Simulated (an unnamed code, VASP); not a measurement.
## Cross-check of HfTe2 between VASP and the unnamed code

One calculation is typed for both programs; each brings its own data sets. How far apart do they land? The cell is taken from a series of runs on this material, whose earlier steps may have relaxed, scaled, displaced or heated it; both programs get it as it stands.

Main program and level: unnamed code; plane waves, with VASP 6.6.1 beside it; PBEsol.

## Step 1: The starting structure

The structure is trigonal, space group P-3m1 (No. 164). The conventional cell has a = 3.880 Å, b = 3.880 Å, c = 6.589 Å, α = 90.00°, β = 90.00°, γ = 120.00°. Nearest to Hf lie 6 Te at 2.86 Å. Te has 3 Hf at 2.86 Å nearest. Farther neighbours and most contacts between anions are not listed.

## Step 2: VASP: relaxation of cell and atoms, PBEsol, pair 1

The relaxed volume is the usual yardstick between codes: in a stiff, nearly cubic crystal its relative difference is about their pressure difference at one cell divided by the bulk modulus.

Lines of VASP's logs that name or quote its potential files are left out.

The input, INCAR:

```
SYSTEM = HfTe2
PREC = Accurate
ENCUT = 500
EDIFF = 1E-07
NELM = 120
ISMEAR = 0
SIGMA = 0.1
LREAL = .FALSE.
ALGO = Normal
GGA = PS
NBANDS = 17
LASPH = .TRUE.
LORBIT = 11
LWAVE = .FALSE.
LCHARG = .FALSE.
ISIF = 3
IBRION = 2
NSW = 80
EDIFFG = -0.005
GGA_COMPAT = .FALSE.
NELMIN = 4
```

The input, POSCAR:

```
HfTe2
1.0
    3.8803280000      0.0000000000      0.0000000000
   -1.9401640000      3.3604630000      0.0000000000
    0.0000000000      0.0000000000      6.5888890000
Hf Te
1 2
Direct
    0.0000000000      0.0000000000      0.0000000000
    0.3333332341      0.6666664683      0.2699963530
    0.6666666171      0.3333332341      0.7300036470
```

The input, KPOINTS:

```
Automatic mesh
0
Gamma
9 9 6
0 0 0
```

The projector-augmented-wave data sets are Hf_pv and Te (PBE family, release 64).

The run is started by

```sh
$ mpirun -np 1 vasp_std
```

Numbers of over 12 decimals in the logs are rounded to 6 here.

What it wrote:

```text
[banner, memory and clock lines left out]
running    1 mpi-ranks, on    1 nodes
 distrk:  each k-point on    1 cores,    1 groups
 distr:  one band on    1 cores,    1 groups

 POSCAR found type information on POSCAR HfTe
 POSCAR found :  2 types and       3 ions
|                                                                             |
|               ----> ADVICE to this user running VASP <----                  |
|                                                                             |
|     You enforced a specific xc type in the INCAR file but a different       |
|     [... a line on the potential file left out ...]
|     I HOPE YOU KNOW WHAT YOU ARE DOING!                                     |
|                                                                             |

 LDA part: xc-table for (Slater+PW92), standard interpolation
 POSCAR, INCAR and KPOINTS ok, starting setup
 FFT: planning ... GRIDC
 FFT: planning ... GRID_SOFT
 FFT: planning ... GRID
 WAVECAR not read
 entering main loop
       N       E                     dE             d eps       ncg     rms          rms(c)
DAV:   1     0.779088422904E+02    0.77909E+02   -0.98589E+03  2140   0.106E+03
DAV:   2    -0.163970293587E+02   -0.94306E+02   -0.92052E+02  2829   0.213E+02
DAV:   3    -0.207577118893E+02   -0.43607E+01   -0.43362E+01  2702   0.381E+01
DAV:   4    -0.208256274870E+02   -0.67916E-01   -0.67892E-01  3115   0.546E+00
DAV:   5    -0.208266064392E+02   -0.97895E-03   -0.97885E-03  2752   0.518E-01    0.444E+01
DAV:   6    -0.201030184383E+02    0.72359E+00   -0.25388E+00  2310   0.678E+00    0.307E+01
DAV:   7    -0.200570859557E+02    0.45932E-01   -0.13487E+00  2368   0.577E+00    0.401E+00
DAV:   9    -0.199964554583E+02    0.36351E-02   -0.24391E-02  2661   0.816E-01    0.744E-01
DAV:  10    -0.199964197037E+02    0.35755E-04   -0.41134E-03  2523   0.342E-01    0.209E-01
DAV:  11    -0.199963915458E+02    0.28158E-04   -0.38583E-04  2465   0.995E-02    0.248E-01
DAV:  12    -0.199963871021E+02    0.44437E-05   -0.48580E-05  2358   0.357E-02    0.102E-01
DAV:  13    -0.199963877090E+02   -0.60696E-06   -0.50573E-06  2835   0.133E-02    0.506E-03
DAV:  14    -0.199963874962E+02    0.21283E-06   -0.36790E-07  2457   0.355E-03    0.665E-03
DAV:  15    -0.199963874992E+02   -0.29877E-08   -0.88893E-08  1445   0.164E-03
   1 F= -.19996387E+02 E0= -.19993611E+02  d E =-.199964E+02
[...]
2 F= -.19996463E+02 E0= -.19993659E+02  d E =-.757270E-04
[...]
3 F= -.19996463E+02 E0= -.19993660E+02  d E =-.758601E-04
 curvature:  -0.50 expect dE=-0.498E-04 dE for cont linesearch -0.145E-06
 trial: gam= 0.69381 g(F)=  0.101E-04 g(S)=  0.905E-04 ort =-0.672E-05 (trialstep = 0.932E+00)
 search vector abs. value=  0.166E-03
 bond charge predicted
       N       E                     dE             d eps       ncg     rms          rms(c)
DAV:   1    -0.199966726471E+02   -0.20928E-03   -0.91874E-03  2131   0.586E-01    0.958E-02
DAV:   2    -0.199965401434E+02    0.13250E-03   -0.57535E-04  2629   0.118E-01    0.439E-02
DAV:   3    -0.199965201220E+02    0.20021E-04   -0.41882E-05  2608   0.340E-02    0.287E-02
DAV:   4    -0.199965117787E+02    0.83433E-05   -0.97111E-06  2787   0.162E-02    0.137E-02
DAV:   5    -0.199965103458E+02    0.14329E-05   -0.25748E-06  2719   0.864E-03    0.584E-03
DAV:   6    -0.199965102907E+02    0.55068E-07   -0.29804E-07  2232   0.286E-03
   4 F= -.19996510E+02 E0= -.19993672E+02  d E =-.469314E-04
 trial-energy change:   -0.000047  1 .order   -0.000048   -0.000089   -0.000007
 step:   1.0262(harm=  1.0153)  dis= 0.00026  next Energy=   -19.996511 (dE=-0.473E-04)
 reached required accuracy - stopping structural energy minimisation
```

Parts of OUTCAR (step 2):

```text
ion  position               nearest neighbor table
   1  0.000  0.000  0.000-   2 2.86   3 2.86   3 2.86   2 2.86   2 2.86   3 2.86
   2  0.333  0.667  0.270-   1 2.86   1 2.86   1 2.86
   3  0.667  0.333  0.730-   1 2.86   1 2.86   1 2.86

  LATTYP: Found a hexagonal cell.
 ALAT       =     3.8803280000
 C/A-ratio  =     1.6980237238

 Subroutine GETGRP returns: Found 12 space group operations
 (whereof 12 operations were pure point group operations)

The static configuration has the point symmetry D_3d.

 Found     62 irreducible k-points:

   k-points           NKPTS =     62   k-points in BZ     NKDIM =     62   number of bands    NBANDS=     17

   dimension x,y,z NGX =    28 NGY =   28 NGZ =   48
   dimension x,y,z NGXF=    56 NGYF=   56 NGZF=   96

   ENCUT  =  500.0 eV  36.75 Ry    6.06 a.u.   7.07  7.07 12.01*2*pi/ulx,y,z

   NELECT =      22.0000    total number of electrons

 k-points in reciprocal lattice and weights: Automatic mesh
   0.00000000  0.00000000  0.00000000       0.002
   0.11111111 -0.00000000  0.00000000       0.012
   0.22222222  0.00000000  0.00000000       0.012
   0.33333333 -0.00000000  0.00000000       0.012
   0.44444444  0.00000000  0.00000000       0.012
   0.11111111  0.11111111  0.00000000       0.012
   0.22222222  0.11111111  0.00000000       0.025
   0.33333333  0.11111111  0.00000000       0.025
   0.44444444  0.11111111  0.00000000       0.012
[...]
0.33333333  0.22222222  0.50000000       0.025
   0.33333333  0.33333333  0.50000000       0.004

 average (electrostatic) potential at core
       1 -36.9573       2 -88.0021       3 -88.0021

 E-fermi :   5.8399

 k-point     1 :       0.0000    0.0000    0.0000
  band No.  band energies     occupation
    ...
      4      -6.6341      2.00000
      5      -4.9961      2.00000
      6       0.2537      2.00000
      7       3.8324      2.00000
      8       3.8324      2.00000
      9       6.1432      0.00002
     10       6.4854      0.00000
     11       6.4854      0.00000
     12       6.5422      0.00000
     13       6.8732      0.00000
    ...

 k-point     2 :       0.1111   -0.0000    0.0000
  band No.  band energies     occupation
    ...
      6       0.4361      2.00000
      7       3.5013      2.00000
      8       3.8708      2.00000
      9       5.1404      2.00000
     10       5.8232      1.18663
     11       6.0039      0.02036
     12       6.5480      0.00000
     13       7.2483      0.00000
     14       7.4502      0.00000
     15       9.4783      0.00000
    ...

 k-point     3 :       0.2222    0.0000    0.0000
  band No.  band energies     occupation
    ...
      7       2.8240      2.00000
      8       3.4522      2.00000
      9       3.9311      2.00000
     10       5.1411      2.00000
     11       5.2890      2.00000
     12       6.2961      0.00000
     13       7.6297      0.00000
     14       7.8812      0.00000
     15      10.0054      0.00000
     16      10.0754      0.00000
    ...

  Total        0.0072723      0.0072723      0.0122314      0.0000000     -0.0000000      0.0000000
  in kB        0.1358318      0.1358318      0.2284565      0.0000000     -0.0000000      0.0000000
  external PRESSURE =       0.1667067 kB  Pullay stress =       0.0000000 kB

  energy-cutoff  :      500.00
  volume of cell :       85.78
      direct lattice vectors                 reciprocal lattice vectors
     3.874098866 -0.000000000  0.000000000     0.258124543  0.149028258  0.000000000
    -1.937049433  3.355068410 -0.000000000     0.000000000  0.298056516  0.000000000
     0.000000000  0.000000000  6.599487010    -0.000000000  0.000000000  0.151526929

 POSITION                                       TOTAL-FORCE (eV/Angst)
 -----------------------------------------------------------------------------------
      1.93705      3.35507      6.59949        -0.000000      0.000000      0.000000
     -0.00000      2.23671      1.78172        -0.000000      0.000000     -0.001565
      1.93705      1.11836      4.81776         0.000000     -0.000000      0.001565
 -----------------------------------------------------------------------------------
    total drift:                                0.000000      0.000285     -0.000000

  FREE ENERGIE OF THE ION-ELECTRON SYSTEM (eV)
  ---------------------------------------------------
  free  energy   TOTEN  =       -19.9965102907 eV

  energy  without entropy=      -19.9908334012  energy(sigma->0) =      -19.99367185

 reached required accuracy - stopping structural energy minimisation

 total charge
# of ion       s       p       d       tot
------------------------------------------
    1        0.302   6.417   1.516   8.236
    2        1.376   2.034   0.039   3.449
    3        1.376   2.034   0.039   3.449
--------------------------------------------------
tot          3.053  10.485   1.595  15.133

[... 3 further parts left out ...]
```

CONTCAR:

```
HfTe2
   1.00000000000000
     3.8740988655633308   -0.0000000000000000    0.0000000000000000
    -1.9370494327816654    3.3550684095189105   -0.0000000000000000
     0.0000000000000000    0.0000000000000000    6.5994870095041502
  Hf              Te
     1     2
Direct
     1.0000000000000000    1.0000000000000000    1.0000000000000000
     0.3333332341000030    0.6666664683000008    0.2699792027308907
     0.6666666170999989    0.3333332341000030    0.7300207972691093
```

## Step 3: unnamed code: relaxation of cell and atoms, PBEsol, pair 1

The unnamed code runs on its PAW soft_1 files.

The same cell, functional, mesh and smearing now go to the unnamed code, which takes its cutoff from its data sets.

The input, input.yaml:

```yaml
crystal:
  lattice:
    - [3.8803279044, 0.0, 0.0]
    - [-1.9401639522, 3.3604625402, 0.0]
    - [0.0, 0.0, 6.5888887882]
  atoms:
    - { symbol: Hf, position: [0.0, 0.0, 0.0] }
    - { symbol: Te, position: [0.3333333333, 0.6666666667, 0.2699963708] }
    - { symbol: Te, position: [0.6666666667, 0.3333333333, 0.7300036292] }
kpoints:
  mp_grid: { grid: [9, 9, 6] }
hamiltonian:
  xc: pbesol
  pseudopotentials: { kind: paw, paw: { folder: soft_1 }, xc_functional: pbe }
scf:
  occupations: { method: gaussian, width: 0.1 }
output:
  forces: true
  stress: true
  eigenvalues: true
relax:
  adjacent_minimum: "off"
  f_tol: 0.005
  max_steps: 80
  cell: { stress_tol: 0.05 }
```

The run is started by

```sh
$ dft run input.yaml --threads 4 --pin off --max-ram 12288MiB --backend cpu --events-out ev --progress --plain --runs-dir out
```

What it wrote:

```text
Engine: dft, aarch64-unknown-linux-gnu
Pseudopotentials: kind: paw
Pseudopotential: Hf, paw, valence charge 26, recommended cutoff 420 eV (normal), soft_1/Hf.paw
Pseudopotential: Te, paw, valence charge 16, recommended cutoff 420 eV (normal), soft_1/Te.paw
Functional definition: PBEsol
  exchange = pbesol_x
  correlation = pbesol_c
Crystal: 3 atoms, lattice volume = 85.917 Å³
Basis set: ecut = 420 eV, 1691 PW (Γ), exchange–correlation on 54×54×90 points (8 copies of the dense FFT grid, shifted against one another)
Bands: 35, of which v1, the nominal top of the filled ones, is band 29 counted from 1 (28 counted from 0)
Symmetry: 12 space group operations
Space group: P-3m1 (ITA 164), of the structure as read, at distance tolerance 4.4e-5 Å
k-points: 62 of 486
Non-local potential: Hf, projectors of the file, l = 0: 3, l = 1: 2, l = 2: 2, l = 3: 3
Non-local potential: Te, projectors of the file, l = 0: 2, l = 1: 2, l = 2: 2, l = 3: 1
PAW form: soft (Blöchl's): semilocal exchange-correlation on the pseudo side does not see the compensation charge
PAW frozen core: Hf, regenerated for the run's functional, and the local potential with it (the file was generated under x = pbe(κ = 0.804, μ = 0.219515), c = pbe(β = 0.066725))
PAW frozen core: Te, regenerated for the run's functional, and the local potential with it (the file was generated under x = pbe(κ = 0.804, μ = 0.219515), c = pbe(β = 0.066725))
PAW one-centre angular grid: Hf, 590 points (default); XC on 64 Gauss nodes
PAW one-centre angular grid: Te, 590 points (default); XC on 64 Gauss nodes
Initial density: superposition of atomic densities (chi_scale 0.1, normalization cell, long waves kept (reshape's long-wave potential 0.08 eV rms))
Initial wavefunctions: pseudopotential atomic-orbital guess
Functional: x = pbesol(κ = 0.804, μ = 0.123457), c = pbesol(β = 0.046)
SCF iter   1: F=—  HF=-29409.526255 eV  |F-HF|=—  |Δ(HF+E_count)|=         —  Δρ=9.87e-2  dr2=3.83e1  ethr=3.10e-3  ⟨swp⟩=6.3  Hψ=8553  notcnv=0
preconditioner: auto → LDOS  [metal: Δε(μ)=0.013 eV  Ē_g=12.942 eV  σ=0.100 eV  W_gap=0.07  n_scr=22 (ndim 8)  ℏωp=21.9 eV  f_vac=0.015  D(μ)=2.31/eV (n_scr^D=22)  β→1.0]
SCF iter   2: F=—  HF=-29405.376364 eV  |F-HF|=—  |Δ(HF+E_count)|=    4.15e0  Δρ=5.10e-2  dr2=4.91e0  ethr=3.10e-3  ⟨swp⟩=4.6  Hψ=5554  notcnv=0  defer=67
SCF iter   3: F=—  HF=-29404.536184 eV  |F-HF|=—  |Δ(HF+E_count)|=   8.40e-1  Δρ=1.13e-2  dr2=2.37e-1  ethr=3.10e-3  ⟨swp⟩=3.3  Hψ=4766  notcnv=0  defer=67
SCF iter   4: F=—  HF=-29404.458817 eV  |F-HF|=—  |Δ(HF+E_count)|=   7.74e-2  Δρ=5.90e-3  dr2=4.94e-2  ethr=4.09e-4  ⟨swp⟩=2.0  Hψ=4465  notcnv=0  defer=73
SCF iter   5: F=—  HF=-29404.443406 eV  |F-HF|=—  |Δ(HF+E_count)|=   1.54e-2  Δρ=1.99e-3  dr2=4.80e-3  ethr=8.51e-5  ⟨swp⟩=2.0  Hψ=4236  notcnv=0  defer=74
SCF iter   6: F=—  HF=-29404.442373 eV  |F-HF|=—  |Δ(HF+E_count)|=   1.03e-3  Δρ=4.62e-4  dr2=1.87e-4  ethr=8.28e-6  ⟨swp⟩=2.0  Hψ=3888  notcnv=0  defer=74
SCF iter   7: F=—  HF=-29404.442352 eV  |F-HF|=—  |Δ(HF+E_count)|=   2.16e-5  Δρ=1.29e-4  dr2=9.04e-6  ethr=3.22e-7  ⟨swp⟩=2.0  Hψ=3858  notcnv=0  defer=74
SCF iter   8: F=—  HF=-29404.442352 eV  |F-HF|=—  |Δ(HF+E_count)|=   8.06e-7  Δρ=3.27e-5  dr2=8.76e-7  ethr=1.56e-8  ⟨swp⟩=2.0  Hψ=3865  notcnv=0  defer=74
SCF iter   9: F=—  HF=-29404.442353 eV  |F-HF|=—  |Δ(HF+E_count)|=   4.95e-8  Δρ=8.06e-6  dr2=1.01e-7  ethr=1.72e-10  ⟨swp⟩=13.2  Hψ=12173  notcnv=0
SCF iter  10: F=-29404.442353 eV  HF=-29404.442353 eV  |F-HF|=4.73e-10  |Δ(HF+E_count)|=   5.77e-9  Δρ=8.43e-7  dr2=5.91e-10  ethr=1.72e-10  ⟨swp⟩=4.2  Hψ=7116  notcnv=0
SCF 1 converged in 10 iterations: F = -29404.442353 eV  dr2 = 5.91e-10
  greatest PAW one-centre occupation: 0.998 electrons in one spin orbital (limit 2), on the Hf atom at site 0 (counted from 0), in its partial waves of l = 3
relax step   1: F+E_penalty+E_count = -29404.44235253 eV  Δ(F+E_penalty+E_count) = +0.000e0 eV  max|allowed force component| = 2.680e-3 eV/Å  Δτ_max = 0.0000 Å  P = +0.040 GPa  Ω = 85.917 Å³  (10 SCF iters, dr2 threshold 1.00e-7 eV, accepted)
[...]
relax step   2: F+E_penalty+E_count = -29404.44242059 eV  Δ(F+E_penalty+E_count) = -6.806e-5 eV  max|allowed force component| = 2.090e-3 eV/Å  Δτ_max = 0.0042 Å  P = -0.006 GPa  Ω = 86.130 Å³  energy of the carried Pulay correction = -5.076e-5 eV  (5 SCF iters, dr2 threshold 5.51e-8 eV, accepted)
[...]
relax step   3: F+E_penalty+E_count = -29404.44248189 eV  Δ(F+E_penalty+E_count) = -6.130e-5 eV  max|allowed force component| = 2.059e-3 eV/Å  Δτ_max = 0.0000 Å  P = -0.005 GPa  Ω = 86.130 Å³  stress off target by 5.49e-3 GPa  SCF on the basis re-selected at this cell (its energy is not comparable with the rows above)  (5 SCF iters)
basis re-selected at this cell: Δ(F+E_penalty+E_count) = -6.130e-5 eV, ΔP = +0.000 GPa vs the last step (what re-selecting the basis moved, of the pressure what is left beyond the Pulay correction that the steps carried, after the strain that the cell walked since its last selection, with what the two solves' SCF thresholds leave and, on support functions, any second-order correction that the steps lacked; it is no m [...]
SCF converged after 5 iterations
Free energy (F): -29404.442482 eV
Harris-Foulkes:  -29404.442482 eV  (|F-HF|=1.60e-10)
Internal energy: -29404.436749 eV  (E = F + TS)
E sigma→0 (E₀):  -29404.439615 eV
Entropy (-TS):   -0.005733 eV (-1.911 meV/atom)
Fermi energy:    11.434580 eV
--- Per-component energies (eV) ---
  E_band       = -630.188789
  E_kinetic    = 752.751847
  E_local      = -11554.302441  (includes V_loc(G=0)·N_el)
  E_nonlocal   = 204.435926
  E_hartree    = 5640.966857
  E_xc         = -506.990539
  E_vxc        = -457.748494  (∫ρ·V_xc dr)
  E_paw        = -16765.347186  (= ΣΔE_a)
  E_vpaw       = -857.259703  (= ΣTr[D̂ρ^β])
  E_aug_tail   = 0.000270  (compensation charges beyond the density's cutoff)
  E_ewald      = -7177.952160
  E_core_change = 2.000679  (= ΣΔE_core)
  E_smearing   = -0.005733  (= −TS)
  E_closure    = -0.000000  (closes the sum)
  Σ components = -29404.442482   (vs F -29404.442482, Δ=0.00e0)
--- Forces (eV/Å), atoms counted from 1 ---
  atom   1  Hf     0.00000000     0.00000000     0.00000000
  atom   2  Te     0.00000000    -0.00000000     0.00205938
  atom   3  Te    -0.00000000     0.00000000    -0.00205938
  max |Σ_I F_I| component: 9.25e-18 eV/Å
--- Stress (GPa, compression-positive) ---
       -0.005491       0.000000      -0.000000
        0.000000      -0.005491      -0.000000
       -0.000000      -0.000000      -0.005355
  P = ⅓ Tr σ = -0.0054 GPa (-0.054 kbar)
--- Band table (eV; the first three rows and the last of 62) ---
  k-point 0: bands = [... 25 lower, 9.4244, 11.7168, 12.0741, 12.0741, 12.1417, 12.4674, 12.4674, 15.3400, ... 2 higher]
  k-point 1: bands = [... 25 lower, 9.4461, 10.7991, 11.9862, 11.9862, 12.4599, 12.4599, 12.6113, 15.4981, ... 2 higher]
  k-point 2: bands = [... 25 lower, 9.4920, 9.5397, 11.8215, 11.8215, 12.4437, 12.4437, 12.8583, 15.8309, ... 2 higher]
  k-point 61: bands = [... 25 lower, 7.3418, 8.2766, 9.4560, 9.4560, 13.1665, 13.1665, 13.2038, 16.1829, ... 2 higher]
--- Relaxed structure (2 steps of the walk, 2 accepted, 1 SCFs on fresh bases) ---
  F+E_penalty+E_count = -29404.44248189 eV   max|allowed force component| = 2.059e-3 eV/Å   (the final SCF, on the basis selected at the relaxed cell)
  cell:  # Å, volume = 86.1297 Å³
    - [3.878300, 0, 0]
    - [-1.939150, 3.358706, 0]
    - [0, 0, 6.612098]
  atoms:
    - { symbol: Hf, position: [0, 0, 0] }
    - { symbol: Te, position: [0.333333, 0.666667, 0.269365] }
    - { symbol: Te, position: [0.666667, 0.333333, 0.730635] }
```

Elapsed: 8.2 s, on 4 threads of Arm Neoverse V2, shared host; peak memory 0.56 GiB.

## Step 4: Differences

Known differences besides the potentials themselves: the data sets hold 58 valence electrons in the unnamed code (on its PAW soft_1 files) and 22 in VASP; the cutoff is 420 eV in the unnamed code and 500 eV in VASP; the unnamed code makes its cores anew for this functional, VASP keeps those of its PBE data sets; the unnamed code adds a Pulay correction to the stress that steers its cell, VASP none. Total energies have different zeros and are not compared.

Compared:

| quantity | unnamed code | VASP | difference |
| --- | --- | --- | --- |
| volume (Å³) | 86.13 | 85.78 | +0.41 % |
| edge a after relaxation, in the typed setting (Å) | 3.878 | 3.874 | +0.11 % |
| edge c after relaxation, in the typed setting (Å) | 6.612 | 6.599 | +0.19 % |

[end of part 1 of 2]

[Lines on the potential files, build, host, timing and source positions are cut from VASP's logs without a mark.]

[Logs are printed without paths, hosts, clocks, repeated set-up lines and the standing remarks that a program may print on its own settings, such as how far it seeks lower states.]

[Hosts, paths, dates, database ids (printed as entryN), source tags and the programs' standing remarks are cut or masked in the printed files.]

[VASP runs that did not converge can be left out without a line of their own.]
